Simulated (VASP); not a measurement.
# YIn (Pm-3m) in VASP: elastic constants with PBEsol

Aim: the elastic constants of YIn with PBEsol.

Program: VASP 6.6.1. These are calculated values, not measurements. Logs are shortened: lines on timing, memory, paths and dates and some standing lists are left out, and cuts for length are marked.

## 1. The cell of the first run

It takes space group Pm-3m (No. 221, cubic). Conventional cell: a = 3.711 Å, b = 3.711 Å, c = 3.711 Å, α = 90.00°, β = 90.00°, γ = 90.00°. Within 4.2 Å of Y (site symmetry m-3m) lie 8 In at 3.21 Å and 6 Y at 3.71 Å. Within 4.2 Å of In (site symmetry m-3m) lie 8 Y at 3.21 Å and 6 In at 3.71 Å.

## 2. Elastic constants, PBEsol

INCAR reads:

```
PREC = Accurate
ENCUT = 600
EDIFF = 1E-8
ISMEAR = -1
SIGMA = 0.15
LREAL = False
LASPH = True
NELM = 100
ALGO = Normal
ISIF = 3
LWAVE = False
LCHARG = False
GGA = PS
NBANDS = 19
IBRION = 6
NFREE = 2
POTIM = 0.015
NSW = 1
```

KPOINTS reads:

```
Automatic mesh
0
Gamma
  12 12 12
```

POSCAR reads:

```
YIn
1.0
    3.7108796470      0.0000000000      0.0000000000
    0.0000000000      3.7108796470      0.0000000000
    0.0000000000      0.0000000000      3.7108796470
Y In
1 1
Direct
    0.5000000000      0.5000000000      0.5000000000
    0.0000000000      0.0000000000      0.0000000000
```

Potentials or basis: VASP PAW PBE potentials, release 64 (Y_sv, In_d).

Launch:

```
> cat potpaw_PBE.64/Y_sv/POTCAR potpaw_PBE.64/In_d/POTCAR > POTCAR
> mpirun -np 1 vasp_std > vasp.out
```

OUTCAR:

```text
PREC = Accurate
   ENCUT = 600
   EDIFF = 1E-8
   ISMEAR = -1
   LREAL = False
   LASPH = True
   NELM = 100
   ISIF = 3
   GGA = PS
   IBRION = 6
   NFREE = 2
   POTIM = 0.015
   NSW = 1

 ion  position               nearest neighbor table
   1  0.500  0.500  0.500-   2 3.21   2 3.21   2 3.21   2 3.21   2 3.21   2 3.21   2 3.21   2 3.21

   2  0.000  0.000  0.000-   1 3.21   1 3.21   1 3.21   1 3.21   1 3.21   1 3.21   1 3.21   1 3.21

  LATTYP: Found a simple cubic cell.
 ALAT       =     3.7108796470

  Lattice vectors:

 A1 = (   3.7108796470,   0.0000000000,   0.0000000000)
 A2 = (   0.0000000000,   3.7108796470,   0.0000000000)
 A3 = (   0.0000000000,   0.0000000000,   3.7108796470)

Analysis of symmetry for initial positions (statically):
=====================================================================
 Subroutine PRICEL returns:
 Original cell was already a primitive cell.

 Routine SETGRP: Setting up the symmetry group for a
 simple cubic supercell.

 Subroutine GETGRP returns: Found 48 space group operations
 (whereof 48 operations were pure point group operations)
 out of a pool of 48 trial point group operations.

The static configuration has the point symmetry O_h .

Analysis of symmetry for dynamics (positions and initial velocities):
=====================================================================
 Subroutine PRICEL returns:
 Original cell was already a primitive cell.

 Routine SETGRP: Setting up the symmetry group for a
 simple cubic supercell.

 Subroutine GETGRP returns: Found 48 space group operations
 (whereof 48 operations were pure point group operations)
 out of a pool of 48 trial point group operations.

The dynamic configuration has the point symmetry O_h .

 Subroutine INISYM returns: Found 48 space group operations
 (whereof 48 operations are pure point group operations),
 and found     1 'primitive' translations

----------------------------------------------------------------------------------------

                                     Primitive cell

  volume of cell :      51.1011

  direct lattice vectors                    reciprocal lattice vectors
     3.710879647  0.000000000  0.000000000     0.269477885  0.000000000  0.000000000
     0.000000000  3.710879647  0.000000000     0.000000000  0.269477885  0.000000000
     0.000000000  0.000000000  3.710879647     0.000000000  0.000000000  0.269477885

  length of vectors
     3.710879647  3.710879647  3.710879647     0.269477885  0.269477885  0.269477885

  position of ions in fractional coordinates (direct lattice)
     0.500000000  0.500000000  0.500000000
     0.000000000  0.000000000  0.000000000

  ion indices of the primitive-cell ions
   primitive index   ion index
                 1           1
                 2           2

----------------------------------------------------------------------------------------

 KPOINTS: Automatic mesh

Automatic generation of k-mesh.
 Grid dimensions read from file:
 generate k-points for:   12   12   12

 Generating k-lattice:

  Cartesian coordinates                     Fractional coordinates (reciprocal lattice)
     0.022456490  0.000000000  0.000000000     0.083333333  0.000000000  0.000000000
     0.000000000  0.022456490  0.000000000     0.000000000  0.083333333  0.000000000
     0.000000000  0.000000000  0.022456490     0.000000000  0.000000000  0.083333333

  Length of vectors
     0.022456490  0.022456490  0.022456490

  Shift w.r.t. Gamma in fractional coordinates (k-lattice)
     0.000000000  0.000000000  0.000000000

 Subroutine IBZKPT returns following result:
 ===========================================

 Found     84 irreducible k-points:

 Following reciprocal coordinates:
            Coordinates               Weight
  0.000000  0.000000  0.000000      1.000000
  0.083333  0.000000  0.000000      6.000000
  0.166667  0.000000  0.000000      6.000000
  0.250000  0.000000  0.000000      6.000000
  0.333333  0.000000  0.000000      6.000000
  0.416667  0.000000  0.000000      6.000000
[... 16 lines left out ...]
  0.333333  0.333333  0.000000     12.000000
  0.416667  0.333333  0.000000     24.000000
[... 23 lines left out ...]
   IBRION =      6    ionic relax: 0-MD 1-quasi-New 2-CG
   NFREE  =      2    steps in history (QN), initial steepest desc. (CG)
   ISIF   =      3    stress and relaxation
   ISYM   =      2    0-nonsym 1-usesym 2-fastsym
   POTIM  = 0.0150    time-step for ionic-motion
   TEBEG  =    0.0;   TEEND  =   0.0 temperature during run
   PSTRESS=    0.0 pullay stress
   NELECT =      24.0000    total number of electrons
   NUPDOWN=      -1.0000    fix difference up-down
   EMIN   =  10.00;   EMAX   =-10.00  energy-range for DOS
   EFERMI =   0.00;   METHOD = LEGACY
   ISMEAR =    -1;   SIGMA  =   0.15  broadening in eV -4-tet -1-fermi 0-gaus
   EFERMI_NEDOS =   21; number of points for ismear=-14 and -15
   IALGO  =     38    algorithm
   IMIX   =      4    mixing-type and parameters
     AMIX     =   0.40;   BMIX     =  1.00
     AMIX_MAG =   1.60;   BMIX_MAG =  1.00
  volume/ion in A,a.u.               =      25.55       172.42
  Fermi-wavevector in a.u.,A,eV,Ry     =   1.272531  2.404735 22.032393  1.619335
  Thomas-Fermi vector in A             =   2.405404
   LORBIT       =      0    0 simple, 1 ext, 2 COOP (PROOUT), +10 PAW based schemes
   GGA     = PS    functional components
   LHFCALC =     F    Hartree Fock is set to
   AEXX    =    0.0000 exact exchange contribution
   IVDW    =     0    specifies the selected vdW correction
   LEPSILON=     F    determine dielectric tensor
   LRPA    =     F    only Hartree local field effects (RPA)
 finite differences with symmetry
 non-spin polarized calculation
  energy-cutoff  :      600.00
  volume of cell :       51.10
 maximum number of plane-waves:      1743
 NGX is ok and might be reduce to    30
   NGX = 15   NGY = 15   NGZ = 15

--------------------------------------- Ionic step        1  -------------------------------------------

 number of electron      24.0000002 magnetization

 Free energy of the ion-electron system (eV)
  ---------------------------------------------------
  ext. energy  EPLUGINS =         0.00000000
  ---------------------------------------------------
  free energy    TOTEN  =       -10.95904589 eV

  energy without entropy =      -10.86785319  energy(sigma->0) =      -10.91344954

------------------------ aborting loop because EDIFF is reached ----------------------------------------

  FORCE on cell =-STRESS in cart. coord.  units (eV):
  Direction    XX          YY          ZZ          XY          YZ          ZX
  --------------------------------------------------------------------------------------
  -------------------------------------------------------------------------------------
  Total       -0.0069046     -0.0069046     -0.0069046     -0.0000000      0.0000000      0.0000000
  in kB       -0.2164789     -0.2164789     -0.2164789     -0.0000000      0.0000000      0.0000000
  external PRESSURE =      -0.2164789 kB  Pullay stress =       0.0000000 kB
[... 89 lines left out ...]
  FREE ENERGIE OF THE ION-ELECTRON SYSTEM (eV)
  ---------------------------------------------------
  free  energy   TOTEN  =       -10.9565931518 eV

  energy  without entropy=      -10.8675644258  energy(sigma->0) =      -10.91207879

[... ionic steps 4 to 14 ...]

--------------------------------------- Ionic step       15  -------------------------------------------

 number of electron      24.0000002 magnetization

------------------------ aborting loop because EDIFF is reached ----------------------------------------
[... 67 lines left out ...]
--------------------------------------- Ionic step       17  -------------------------------------------

 number of electron      24.0000002 magnetization

 Free energy of the ion-electron system (eV)
  ---------------------------------------------------
  ext. energy  EPLUGINS =         0.00000000
  ---------------------------------------------------
  free energy    TOTEN  =       -10.95867449 eV

  energy without entropy =      -10.86749935  energy(sigma->0) =      -10.91308692

 E-fermi :   6.1709     XC(G=0): -10.5606

 val. band max:        6.1239699182   @ k =   0.4167   0.0000   0.5000
 cond. band min:       6.2103142087   @ k =   0.0000   0.4167   0.0000
 fundamental gap:      0.0863442905
 Fermi energy:         6.1709078972

 k-point     1 :       0.0000    0.0000    0.0000
  band No.  band energies     occupation
      1     -36.6002      2.00000
      2     -16.5418      2.00000
      3     -16.5418      2.00000
      4     -16.5418      2.00000
      5      -8.2263      2.00000
      6      -8.2262      2.00000
[... 505 lines left out ...]
      6      -8.1654      2.00000
[... 11 lines left out ...]
     18      12.3847      0.00000
     19      12.8092      0.00000

 [... further k-points ...]
[... 5 lines left out ...]
  --------------------------------------------------------------------------------------
  -------------------------------------------------------------------------------------
  Total       -0.0063543     -0.0050347     -0.0050347      0.0000000      0.0000000     -0.0000000
  in kB       -0.1992256     -0.1578540     -0.1578540      0.0000000      0.0000000     -0.0000000
  external PRESSURE =      -0.1716445 kB  Pullay stress =       0.0000000 kB
[... 17 lines left out ...]
  FREE ENERGIE OF THE ION-ELECTRON SYSTEM (eV)
  ---------------------------------------------------
  free  energy   TOTEN  =       -10.9586744939 eV

  energy  without entropy=      -10.8674993532  energy(sigma->0) =      -10.91308692

 INTERNAL STRAIN TENSORS FROM STRAINED CELLS
 ============================================

 INTERNAL STRAIN TENSOR FOR ION    1 for displacements in x,y,z  (eV/Angst):
          X           Y           Z          XY          YZ          ZX
  --------------------------------------------------------------------------------
  x     0.00000     0.00000     0.00000     0.00000     0.00000    -0.00000
  y     0.00000     0.00000     0.00000     0.00000     0.00000     0.00000
  z     0.00000     0.00000     0.00000     0.00000     0.00000     0.00000

 INTERNAL STRAIN TENSORS FROM DISPLACED ATOMS
 ============================================

 INTERNAL STRAIN TENSOR FOR ION    1 for displacements in x,y,z  (eV/Angst):
          X           Y           Z          XY          YZ          ZX
  --------------------------------------------------------------------------------
  x     0.00000     0.00000     0.00000     0.00000     0.00000     0.00000
  y     0.00000     0.00000     0.00000     0.00000     0.00000     0.00000
  z     0.00000     0.00000     0.00000     0.00000     0.00000     0.00000

 INTERNAL STRAIN TENSOR FOR ION    2 for displacements in x,y,z  (eV/Angst):
          X           Y           Z          XY          YZ          ZX
  --------------------------------------------------------------------------------
  x     0.00000     0.00000     0.00000     0.00000     0.00000     0.00000
  y     0.00000     0.00000     0.00000     0.00000     0.00000     0.00000
  z     0.00000     0.00000     0.00000     0.00000     0.00000     0.00000

 Eigenvectors and eigenvalues of the dynamical matrix
 ----------------------------------------------------

   1 f  =    4.006875 THz    25.175941 2PiTHz  133.654978 cm-1    16.571098 meV
             X         Y         Z           dx          dy          dz
      1.855440  1.855440  1.855440    -0.750452   -0.000000    0.000000
      0.000000  0.000000  0.000000     0.660925   -0.000000    0.000000
[... 21 lines left out ...]
   6 f/i=    0.001706 THz     0.010719 2PiTHz    0.056906 cm-1     0.007055 meV
             X         Y         Z           dx          dy          dz
      1.855440  1.855440  1.855440    -0.000000   -0.000000   -0.660925
      0.000000  0.000000  0.000000     0.000000    0.000000   -0.750452

--------------------------------------------------------------------------------------------------------

 ELASTIC MODULI CONTR FROM IONIC RELAXATION (kBar)
 Direction    XX          YY          ZZ          XY          YZ          ZX
 --------------------------------------------------------------------------------
 XX           0.0000      0.0000      0.0000      0.0000      0.0000      0.0000
 YY           0.0000      0.0000      0.0000      0.0000      0.0000      0.0000
 ZZ           0.0000      0.0000      0.0000      0.0000      0.0000      0.0000
 XY           0.0000      0.0000      0.0000      0.0000      0.0000      0.0000
 YZ           0.0000      0.0000      0.0000      0.0000      0.0000      0.0000
 ZX           0.0000      0.0000      0.0000      0.0000      0.0000      0.0000
 --------------------------------------------------------------------------------

 TOTAL ELASTIC MODULI (kBar)
 Direction    XX          YY          ZZ          XY          YZ          ZX
 --------------------------------------------------------------------------------
 XX         689.5976    595.3946    595.3946      0.0000      0.0000     -0.0000
 YY         595.3946    689.5976    595.3946     -0.0000      0.0000     -0.0000
 ZZ         595.3946    595.3946    689.5976      0.0000      0.0000     -0.0000
 XY           0.0000     -0.0000      0.0000    476.2240      0.0000      0.0000
 YZ           0.0000      0.0000      0.0000      0.0000    476.2240      0.0000
 ZX          -0.0000     -0.0000     -0.0000      0.0000      0.0000    476.2240
 --------------------------------------------------------------------------------
```

Run time: 38 min. Hardware: 1 thread of Intel Xeon Platinum 8488C (Sapphire Rapids), shared host; peak memory 1.1 GiB.

What came out:

```
Elastic constants C11, C12, C44 : 69, 60, 48 GPa
Voigt bulk modulus              : 63 GPa
Highest phonon frequency at Γ   : 134 cm⁻¹
```

Phonon frequencies in cm⁻¹ (negative: imaginary):
```tsv
q point	frequencies
(0.000, 0.000, 0.000)	0 0 0 134 134 134
```

Elastic tensor in Voigt notation (GPa, in the Cartesian axes of the cell as first typed):
```
69 60 60  0  0  0
60 69 60  0  0  0
60 60 69  0  0  0
 0  0  0 48  0  0
 0  0  0  0 48  0
 0  0  0  0  0 48
```

Clamped-ion elastic tensor (GPa):
```
69 60 60  0  0  0
60 69 60  0  0  0
60 60 69  0  0  0
 0  0  0 48  0  0
 0  0  0  0 48  0
 0  0  0  0  0 48
```

Caveat: the PAW data sets were made with another functional, which shifts forces and pressure a little; spin-orbit coupling is left out, which moves the levels of the heavy elements.
